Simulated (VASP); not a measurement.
# HfRh3 (Pm-3m) in VASP: notebook, part 2 of 2

VASP 6.6.1. Earlier steps stand in the parts before.

### 3 Single point, r2SCAN

This run uses another cell than the first one, of 15.70 Å³/atom.

File POSCAR:

```
HfRh3
1.0
    3.9751261515      0.0000000000      0.0000000000
    0.0000000000      3.9751261515      0.0000000000
    0.0000000000      0.0000000000      3.9751261515
Hf Rh
1 3
Direct
    0.0000000000      0.0000000000      0.0000000000
    0.0000000000      0.5000000000      0.5000000000
    0.5000000000      0.0000000000      0.5000000000
    0.5000000000      0.5000000000      0.0000000000
```

File INCAR.step1:

```
  ALGO = Normal
  EDIFF = 1E-4
  ENCUT = 520
  GGA = PE
  ISMEAR = -1
  LASPH = True
  LCHARG = False
  LREAL = False
  LWAVE = True
  NBANDS = 36
  NELM = 100
  PREC = Accurate
  SIGMA = 0.05
```

File INCAR.step2:

```
  ALGO = Normal
  EDIFF = 1E-7
  ENCUT = 520
  ISIF = 2
  ISMEAR = -1
  ISTART = 1
  LASPH = True
  LCHARG = False
  LMIXTAU = True
  LREAL = False
  LWAVE = False
  METAGGA = R2SCAN
  NBANDS = 36
  NELM = 100
  PREC = Accurate
  SIGMA = 0.05
```

File KPOINTS:

```
k-points
0
Gamma
  6 6 6
```

Potentials or basis: VASP PAW PBE potentials, release 64 (Hf_pv, Rh_pv).

Started as:

```
cat potpaw_PBE.64/Hf_pv/POTCAR potpaw_PBE.64/Rh_pv/POTCAR > POTCAR
cp INCAR.step1 INCAR
mpirun -np 1 vasp_std > vasp.out
cp INCAR.step2 INCAR
mpirun -np 1 vasp_std > vasp.out
```

OUTCAR:

```text
EDIFF = 1E-7
   ENCUT = 520
   ISIF = 2
   ISMEAR = -1
   ISTART = 1
   LASPH = True
   LREAL = False
   METAGGA = R2SCAN
   NELM = 100
   PREC = Accurate

 ion  position               nearest neighbor table
   1  0.000  0.000  0.000-   2 2.81   3 2.81   4 2.81   2 2.81   3 2.81   2 2.81   4 2.81   2 2.81
                             3 2.81   4 2.81   3 2.81   4 2.81
   2  0.000  0.500  0.500-   1 2.81   3 2.81   4 2.81   1 2.81   4 2.81   1 2.81   3 2.81   1 2.81
                             3 2.81   4 2.81   4 2.81   3 2.81
   3  0.500  0.000  0.500-   1 2.81   2 2.81   4 2.81   1 2.81   4 2.81   2 2.81   4 2.81   4 2.81
                             1 2.81   2 2.81   1 2.81   2 2.81
   4  0.500  0.500  0.000-   1 2.81   2 2.81   3 2.81   2 2.81   3 2.81   1 2.81   3 2.81   3 2.81
                             1 2.81   2 2.81   2 2.81   1 2.81

  LATTYP: Found a simple cubic cell.
 ALAT       =     3.9751261515

  Lattice vectors:

 A1 = (   3.9751261515,   0.0000000000,   0.0000000000)
 A2 = (   0.0000000000,   3.9751261515,   0.0000000000)
 A3 = (   0.0000000000,   0.0000000000,   3.9751261515)

Analysis of symmetry for initial positions (statically):
[... 172 lines left out ...]
 E-fermi :   8.9255     XC(G=0): -14.2381

 val. band max:        8.9157826297   @ k =   0.3333   0.3333   0.0000
 cond. band min:       8.9669353165   @ k =   0.3333   0.1667   0.1667
 fundamental gap:      0.0511526868
 Fermi energy:         8.9254597217

 k-point     1 :       0.0000    0.0000    0.0000
  band No.  band energies     occupation
      1     -38.7192      2.00000
      2     -38.7192      2.00000
      3     -38.7192      2.00000
      4     -38.5252      2.00000
      5     -38.5252      2.00000
      6     -38.5252      2.00000
[... 769 lines left out ...]
     35      14.1706      0.00000
     36      14.1706      0.00000

------------------------ aborting loop because EDIFF is reached ----------------------------------------

  FORCE on cell =-STRESS in cart. coord.  units (eV):
  Direction    XX          YY          ZZ          XY          YZ          ZX
  --------------------------------------------------------------------------------------
  -------------------------------------------------------------------------------------
  Total       -3.9402047     -3.9402047     -3.9402047      0.0000000      0.0000000     -0.0000000
  in kB     -100.5024436   -100.5024436   -100.5024436      0.0000000      0.0000000     -0.0000000
  external PRESSURE =    -100.5024436 kB  Pullay stress =       0.0000000 kB

 VOLUME and BASIS-vectors are now :
 -----------------------------------------------------------------------------
  energy-cutoff  :      520.00
  volume of cell :       62.81
      direct lattice vectors                 reciprocal lattice vectors
     3.975126152  0.000000000  0.000000000     0.251564343  0.000000000  0.000000000
     0.000000000  3.975126152  0.000000000     0.000000000  0.251564343  0.000000000
     0.000000000  0.000000000  3.975126152     0.000000000  0.000000000  0.251564343

 POSITION                                       TOTAL-FORCE (eV/Angst)
 -----------------------------------------------------------------------------------
      0.00000      0.00000      0.00000         0.000000      0.000000      0.000000
      0.00000      1.98756      1.98756         0.000000      0.000000      0.000000
      1.98756      0.00000      1.98756         0.000000      0.000000      0.000000
      1.98756      1.98756      0.00000         0.000000      0.000000      0.000000
 -----------------------------------------------------------------------------------
    total drift:                                0.000000      0.000000     -0.000000

  FREE ENERGIE OF THE ION-ELECTRON SYSTEM (eV)
  ---------------------------------------------------
  free  energy   TOTEN  =      -120.6814871750 eV

  energy  without entropy=     -120.6485668361  energy(sigma->0) =     -120.66502701
```

OUTCAR.step1:

```text
EDIFF = 1E-4
   ENCUT = 520
   GGA = PE
   ISMEAR = -1
   LASPH = True
   LREAL = False
[... 1004 lines left out ...]
      0.00000      1.98756      1.98756         0.000000      0.000000      0.000000
      1.98756      0.00000      1.98756         0.000000      0.000000      0.000000
      1.98756      1.98756      0.00000         0.000000      0.000000      0.000000
 -----------------------------------------------------------------------------------
    total drift:                                0.000000      0.000000     -0.000000

  FREE ENERGIE OF THE ION-ELECTRON SYSTEM (eV)
  ---------------------------------------------------
  free  energy   TOTEN  =       -34.6519269225 eV

  energy  without entropy=      -34.6176611911  energy(sigma->0) =      -34.63479406
```

OSZICAR.step1:

```text
N       E                     dE             d eps       ncg     rms          rms(c)
DAV:   1     0.607238711744E+03    0.60724E+03   -0.32922E+04  1448   0.166E+03
DAV:   2    -0.142685957526E+02   -0.62151E+03   -0.60629E+03  1516   0.520E+02
DAV:   3    -0.361016556181E+02   -0.21833E+02   -0.21271E+02  1604   0.993E+01
DAV:   4    -0.364058583855E+02   -0.30420E+00   -0.30338E+00  1532   0.114E+01
DAV:   5    -0.364098047439E+02   -0.39464E-02   -0.39462E-02  1568   0.133E+00    0.585E+01
DAV:   6    -0.350907185140E+02    0.13191E+01   -0.59568E+00  1472   0.166E+01    0.265E+01
DAV:   7    -0.352236923991E+02   -0.13297E+00   -0.42121E+00  1532   0.105E+01    0.226E+01
DAV:   8    -0.346595418890E+02    0.56415E+00   -0.20349E+00  1584   0.895E+00    0.397E+00
DAV:   9    -0.346529333937E+02    0.66085E-02   -0.70069E-02  1528   0.179E+00    0.226E+00
DAV:  10    -0.346518944681E+02    0.10389E-02   -0.33257E-03  1336   0.285E-01    0.269E-01
DAV:  11    -0.346519269225E+02   -0.32454E-04   -0.42399E-04  1284   0.113E-01
   1 F= -.34651927E+02 E0= -.34634794E+02  d E =-.342657E-01
```

It took 81 s on 1 thread of Intel Xeon 6975P-C (Granite Rapids), shared host; peak memory 0.19 GiB.

What came out:

```yaml
Free_energy: -120.6815 eV
Pressure: -10.1 GPa
Band_gap_on_the_k_mesh: zero (an odd number of electrons rules out a gap without spin polarisation)
```

Levels at points of the mesh, in eV from the Fermi level:
| k point | band 25 | band 26 | band 27 | band 28 | band 29 | band 30 | band 31 | band 32 |
| --- | --- | --- | --- | --- | --- | --- | --- | --- |
| (0.00, 0.00, 0.00) | 0.61 | 1.11 | 1.11 | 1.11 | 3.65 | 3.65 | 3.65 | 4.18 |
| (0.50, 0.00, 0.00) | -1.10 | -1.10 | -1.00 | -0.08 | 1.11 | 2.04 | 2.04 | 3.17 |
| (0.50, 0.50, 0.00) | -1.46 | -1.46 | -1.32 | -0.97 | -0.66 | 2.78 | 2.78 | 3.06 |
| (0.50, 0.50, 0.50) | 0.71 | 0.71 | 0.71 | 1.08 | 1.28 | 1.28 | 1.28 | 3.52 |

Caveat: the cell stands under tension; the PAW data sets were made with another functional, which shifts forces and pressure a little; spin-orbit coupling is left out, which moves the levels of the heavy elements.

The gap in the log of VASP goes by the Fermi energy; the results here count the filled bands.